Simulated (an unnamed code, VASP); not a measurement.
# ZrZn: VASP beside the unnamed code

One calculation is typed for both programs; each brings its own data sets. How far apart do they land? The cell is taken from a series of runs on this material, whose earlier steps may have relaxed, scaled, displaced or heated it; both programs get it as it stands.

Program: the unnamed code. Level of theory: plane waves, with VASP 6.6.1 beside it; PBEsol. Results are calculated unless marked as measured.

## (1) The structure

The structure is cubic, space group Pm-3m (No. 221). Conventional cell: a = 3.325 Å, b = 3.325 Å, c = 3.325 Å, α = 90.00°, β = 90.00°, γ = 90.00°. Nearest to Zr lie 8 Zn at 2.88 Å. Nearest to Zn lie 8 Zr at 2.88 Å. Farther neighbours are not listed.

## (2) VASP: zone-centre phonons, PBEsol

Second derivatives magnify differences that forces hide, and they need a tight electronic threshold.

Lines of VASP's logs that name or quote its potential files are left out.

The input, INCAR:

```
SYSTEM = ZrZn
PREC = Accurate
ENCUT = 500
EDIFF = 1E-08
NELM = 120
ISMEAR = 1
SIGMA = 0.2
LREAL = .FALSE.
ALGO = Normal
GGA = PS
NBANDS = 18
LASPH = .TRUE.
LORBIT = 11
LWAVE = .FALSE.
LCHARG = .FALSE.
ISIF = 2
IBRION = 8
GGA_COMPAT = .FALSE.
KPAR = 2
```

The input, POSCAR:

```
ZrZn
1.0
    3.3251277347      0.0000000000      0.0000000000
    0.0000000000      3.3251277347      0.0000000000
    0.0000000000      0.0000000000      3.3251277347
Zr Zn
1 1
Direct
    0.5000000000      0.5000000000      0.5000000000
    0.0000000000      0.0000000000      0.0000000000
```

The input, KPOINTS:

```
Automatic mesh
0
Gamma
12 12 12
0 0 0
```

PAW data sets: Zr_sv and Zn (PBE family, release 64).

On the command line:

```sh
mpirun -np 2 vasp_std
```

Numbers of over 12 decimals in the logs are rounded to 6 here.

Log:

```text
[banner, memory and clock lines left out]
running    2 mpi-ranks, on    1 nodes
 distrk:  each k-point on    1 cores,    2 groups
 distr:  one band on    1 cores,    1 groups

 POSCAR found type information on POSCAR ZrZn
 POSCAR found :  2 types and       2 ions
|                                                                             |
|               ----> ADVICE to this user running VASP <----                  |
|                                                                             |
|     You enforced a specific xc type in the INCAR file but a different       |
|     [... a line on the potential file left out ...]
|     I HOPE YOU KNOW WHAT YOU ARE DOING!                                     |
|                                                                             |

 LDA part: xc-table for (Slater+PW92), standard interpolation
 POSCAR, INCAR and KPOINTS ok, starting setup
 FFT: planning ... GRIDC
 FFT: planning ... GRID_SOFT
 FFT: planning ... GRID
 WAVECAR not read
 entering main loop
       N       E                     dE             d eps       ncg     rms          rms(c)
DAV:   1     0.184084939840E+03    0.18408E+03   -0.12724E+04  3024   0.167E+03
DAV:   2     0.967362849568E+00   -0.18312E+03   -0.17878E+03  3252   0.370E+02
DAV:   3    -0.115144102441E+02   -0.12482E+02   -0.12386E+02  4730   0.934E+01
DAV:   4    -0.119850716311E+02   -0.47066E+00   -0.46809E+00  3822   0.118E+01
DAV:   5    -0.119955196043E+02   -0.10448E-01   -0.10444E-01  4074   0.170E+00    0.115E+01
DAV:   6    -0.113386125055E+02    0.65691E+00   -0.18200E+00  3804   0.204E+01    0.480E+00
DAV:   7    -0.112642877802E+02    0.74325E-01   -0.42274E-01  4226   0.600E+00    0.112E+00
DAV:   8    -0.112570352189E+02    0.72526E-02   -0.35283E-02  3516   0.271E+00    0.707E-01
DAV:   9    -0.112554821526E+02    0.15531E-02   -0.87264E-03  3626   0.987E-01    0.591E-02
DAV:  10    -0.112554034456E+02    0.78707E-04   -0.59133E-04  3686   0.214E-01    0.396E-02
DAV:  11    -0.112554098768E+02   -0.64312E-05   -0.27269E-05  4194   0.684E-02    0.793E-03
DAV:  12    -0.112554101063E+02   -0.22944E-06   -0.26667E-06  3854   0.232E-02    0.199E-03
DAV:  13    -0.112554101303E+02   -0.23979E-07   -0.13260E-07  4034   0.417E-03    0.337E-04
DAV:  14    -0.112554101452E+02   -0.14895E-07   -0.25130E-08  3274   0.118E-03    0.204E-04
DAV:  15    -0.112554101214E+02    0.23759E-07   -0.17372E-09  1784   0.384E-04    0.664E-05
DAV:  16    -0.112554101180E+02    0.33974E-08   -0.40965E-10  1744   0.236E-04
   1 F= -.11255410E+02 E0= -.11257327E+02  d E =0.575189E-02
 Linear response reoptimize wavefunctions to high precision
DAV:   1    -0.112554101166E+02    0.14052E-08   -0.10777E-10  1754   0.980E-05
DAV:   2    -0.112554101166E+02    0.32287E-10   -0.43928E-11  1720   0.436E-05
 Linear response DOF=           2
 Linear response progress:
  Degree of freedom:   1/  2
       N       E                     dE             d eps       ncg     rms          rms(c)
RMM:   1    -0.715154473362E+00   -0.71515E+00    0.34664E+00  8116   0.133E+01
RMM:   2    -0.660123185294E+00    0.55031E-01   -0.23500E-01 12545   0.254E+00    0.183E-01
RMM:   3    -0.662173100439E+00   -0.20499E-02   -0.28937E-02 13466   0.706E-01    0.617E-02
RMM:   4    -0.663902004758E+00   -0.17289E-02   -0.50011E-03 14993   0.245E-01    0.311E-02
RMM:   5    -0.664238803860E+00   -0.33680E-03   -0.96490E-04 15741   0.978E-02    0.211E-02
RMM:   6    -0.664189446552E+00    0.49357E-04   -0.12876E-04 16017   0.408E-02    0.207E-03
RMM:   7    -0.664194303929E+00   -0.48574E-05   -0.35972E-05 16808   0.177E-02    0.120E-03
RMM:   8    -0.664195628728E+00   -0.13248E-05   -0.12721E-05 17008   0.889E-03    0.440E-04
RMM:   9    -0.664203596890E+00   -0.79682E-05   -0.69576E-06 17140   0.537E-03    0.286E-04
RMM:  10    -0.664202810606E+00    0.78628E-06   -0.38237E-06 16850   0.338E-03    0.145E-04
RMM:  11    -0.664202782834E+00    0.27772E-07   -0.24101E-06 17874   0.237E-03    0.189E-04
RMM:  12    -0.664202468470E+00    0.31436E-06   -0.16874E-06 17194   0.177E-03    0.144E-04
RMM:  13    -0.664202734918E+00   -0.26645E-06   -0.12013E-06 17331   0.139E-03    0.131E-04
RMM:  14    -0.664203377767E+00   -0.64285E-06   -0.83814E-07 17642   0.112E-03    0.145E-04
RMM:  15    -0.664203860518E+00   -0.48275E-06   -0.60156E-07 17565   0.923E-04    0.143E-04
 first order change of Fermi-energy   0.55534E-03
 force on displaced ion       1 direction 1 :  -4.118  -0.000   0.000
 Linear response progress:
  Degree of freedom:   2/  2
       N       E                     dE             d eps       ncg     rms          rms(c)
RMM:   1    -0.208911213602E+00   -0.20891E+00    0.42290E-03 10556   0.228E+00
RMM:   2    -0.208480362044E+00    0.43085E-03   -0.25732E-03 11981   0.343E-01    0.632E-02
RMM:   3    -0.208534512206E+00   -0.54150E-04   -0.25643E-04 13164   0.818E-02    0.373E-02
RMM:   4    -0.208645336967E+00   -0.11082E-03   -0.87268E-05 13583   0.548E-02    0.471E-03
RMM:   5    -0.208644989267E+00    0.34770E-06   -0.21111E-05 15161   0.205E-02    0.194E-03
RMM:   6    -0.208645606918E+00   -0.61765E-06   -0.52970E-06 15943   0.894E-03    0.126E-03
RMM:   7    -0.208641859347E+00    0.37476E-05   -0.14650E-06 15478   0.468E-03    0.264E-04
RMM:   8    -0.208643916348E+00   -0.20570E-05   -0.51582E-07 15368   0.245E-03    0.207E-04
RMM:   9    -0.208643448783E+00    0.46757E-06    0.29510E-07 16207   0.137E-03    0.870E-05
RMM:  10    -0.208643065885E+00    0.38290E-06    0.66201E-07 16558   0.803E-04    0.342E-05
RMM:  11    -0.208643011028E+00    0.54857E-07    0.57465E-07 16704   0.492E-04    0.394E-05
RMM:  12    -0.208642978784E+00    0.32244E-07    0.42221E-07 16745   0.324E-04    0.315E-05
RMM:  13    -0.208642849323E+00    0.12946E-06    0.26977E-07 15331   0.255E-04    0.366E-05
 first order change of Fermi-energy  -0.17698E-03
 force on displaced ion       2 direction 1 :  -4.016  -0.000   0.000
 Linear response finished
```

Hardware: 2 MPI ranks of Intel Xeon at 2.80GHz (Skylake/Cascade Lake), shared host.

From OUTCAR (step 2):

```text
ion  position               nearest neighbor table
   1  0.500  0.500  0.500-   2 2.88   2 2.88   2 2.88   2 2.88   2 2.88   2 2.88   2 2.88   2 2.88

  LATTYP: Found a simple cubic cell.
 ALAT       =     3.3251277347

 Subroutine GETGRP returns: Found 48 space group operations
 (whereof 48 operations were pure point group operations)

The static configuration has the point symmetry O_h .

 Found     84 irreducible k-points:

   k-points           NKPTS =     84   k-points in BZ     NKDIM =     84   number of bands    NBANDS=     18

   dimension x,y,z NGX =    24 NGY =   24 NGZ =   24
   dimension x,y,z NGXF=    48 NGYF=   48 NGZF=   48

   ENCUT  =  500.0 eV  36.75 Ry    6.06 a.u.   6.06  6.06  6.06*2*pi/ulx,y,z

   NELECT =      24.0000    total number of electrons

 k-points in reciprocal lattice and weights: Automatic mesh
   0.00000000  0.00000000  0.00000000       0.001
   0.08333333  0.00000000  0.00000000       0.003
   0.16666667  0.00000000  0.00000000       0.003
   0.25000000  0.00000000  0.00000000       0.003
   0.33333333  0.00000000  0.00000000       0.003
   0.41666667  0.00000000  0.00000000       0.003
   0.50000000  0.00000000  0.00000000       0.002
   0.08333333  0.08333333  0.00000000       0.007
   0.16666667  0.08333333  0.00000000       0.014
[...]
0.50000000  0.50000000  0.41666667       0.003
   0.50000000  0.50000000  0.50000000       0.001

 average (electrostatic) potential at core
       1 -76.7342       2 -32.3963

  Total       -0.7055196     -0.7055196     -0.7055196     -0.0000000     -0.0000000      0.0000000
  in kB      -30.7464269    -30.7464269    -30.7464269     -0.0000000     -0.0000000      0.0000000
  external PRESSURE =     -30.7464269 kB  Pullay stress =       0.0000000 kB

  energy-cutoff  :      500.00
  volume of cell :       36.76
      direct lattice vectors                 reciprocal lattice vectors
     3.325127735  0.000000000  0.000000000     0.300740326  0.000000000  0.000000000
     0.000000000  3.325127735  0.000000000     0.000000000  0.300740326  0.000000000
     0.000000000  0.000000000  3.325127735     0.000000000  0.000000000  0.300740326

 POSITION                                       TOTAL-FORCE (eV/Angst)
 -----------------------------------------------------------------------------------
      1.66256      1.66256      1.66256         0.000000      0.000000      0.000000
      0.00000      0.00000      0.00000         0.000000      0.000000      0.000000
 -----------------------------------------------------------------------------------
    total drift:                                0.000000      0.000000     -0.000000

 Eigenvectors and eigenvalues of the dynamical matrix
 ----------------------------------------------------

   1 f  =    5.103257 THz    32.064713 2PiTHz  170.226347 cm-1    21.105368 meV
             X         Y         Z           dx          dy          dz
      1.662564  1.662564  1.662564     0.650846    0.000000   -0.000000
      0.000000  0.000000  0.000000    -0.759210   -0.000000    0.000000

   2 f  =    5.103257 THz    32.064713 2PiTHz  170.226347 cm-1    21.105368 meV
             X         Y         Z           dx          dy          dz
      1.662564  1.662564  1.662564     0.000000   -0.650846    0.000000
      0.000000  0.000000  0.000000     0.000000    0.759210    0.000000

   3 f  =    5.103257 THz    32.064713 2PiTHz  170.226347 cm-1    21.105368 meV
             X         Y         Z           dx          dy          dz
      1.662564  1.662564  1.662564    -0.000000   -0.000000   -0.650846
      0.000000  0.000000  0.000000     0.000000   -0.000000    0.759210

   4 f/i=    0.031413 THz     0.197373 2PiTHz    1.047824 cm-1     0.129914 meV
             X         Y         Z           dx          dy          dz
      1.662564  1.662564  1.662564     0.000000    0.686619    0.323965
      0.000000  0.000000  0.000000     0.000000    0.588617    0.277725

   5 f/i=    0.031413 THz     0.197373 2PiTHz    1.047824 cm-1     0.129914 meV
             X         Y         Z           dx          dy          dz
      1.662564  1.662564  1.662564    -0.759210   -0.000000    0.000000
      0.000000  0.000000  0.000000    -0.650846    0.000000    0.000000

   6 f/i=    0.031413 THz     0.197373 2PiTHz    1.047824 cm-1     0.129914 meV
             X         Y         Z           dx          dy          dz
      1.662564  1.662564  1.662564     0.000000    0.323965   -0.686619
      0.000000  0.000000  0.000000     0.000000    0.277725   -0.588617

 ELASTIC MODULI CONTR FROM IONIC RELAXATION (kBar)
 Direction    XX          YY          ZZ          XY          YZ          ZX
 --------------------------------------------------------------------------------
 XX           0.0000      0.0000      0.0000      0.0000      0.0000      0.0000
 YY           0.0000      0.0000      0.0000      0.0000      0.0000      0.0000
 ZZ           0.0000      0.0000      0.0000      0.0000      0.0000      0.0000
 XY           0.0000      0.0000      0.0000      0.0000      0.0000      0.0000
 YZ           0.0000      0.0000      0.0000      0.0000      0.0000      0.0000
 ZX           0.0000      0.0000      0.0000      0.0000      0.0000      0.0000
 --------------------------------------------------------------------------------
```

(Continued in part 2 of 2.)

[Lines on the potential files, build, host, timing and source positions are cut from VASP's logs without a mark.]

[Logs are printed without paths, hosts, clocks, repeated set-up lines and the standing remarks that a program may print on its own settings, such as how far it seeks lower states.]

[Hosts, paths, dates, database ids (printed as entryN), source tags and the programs' standing remarks are cut or masked in the printed files.]

[VASP runs that did not converge can be left out without a line of their own.]
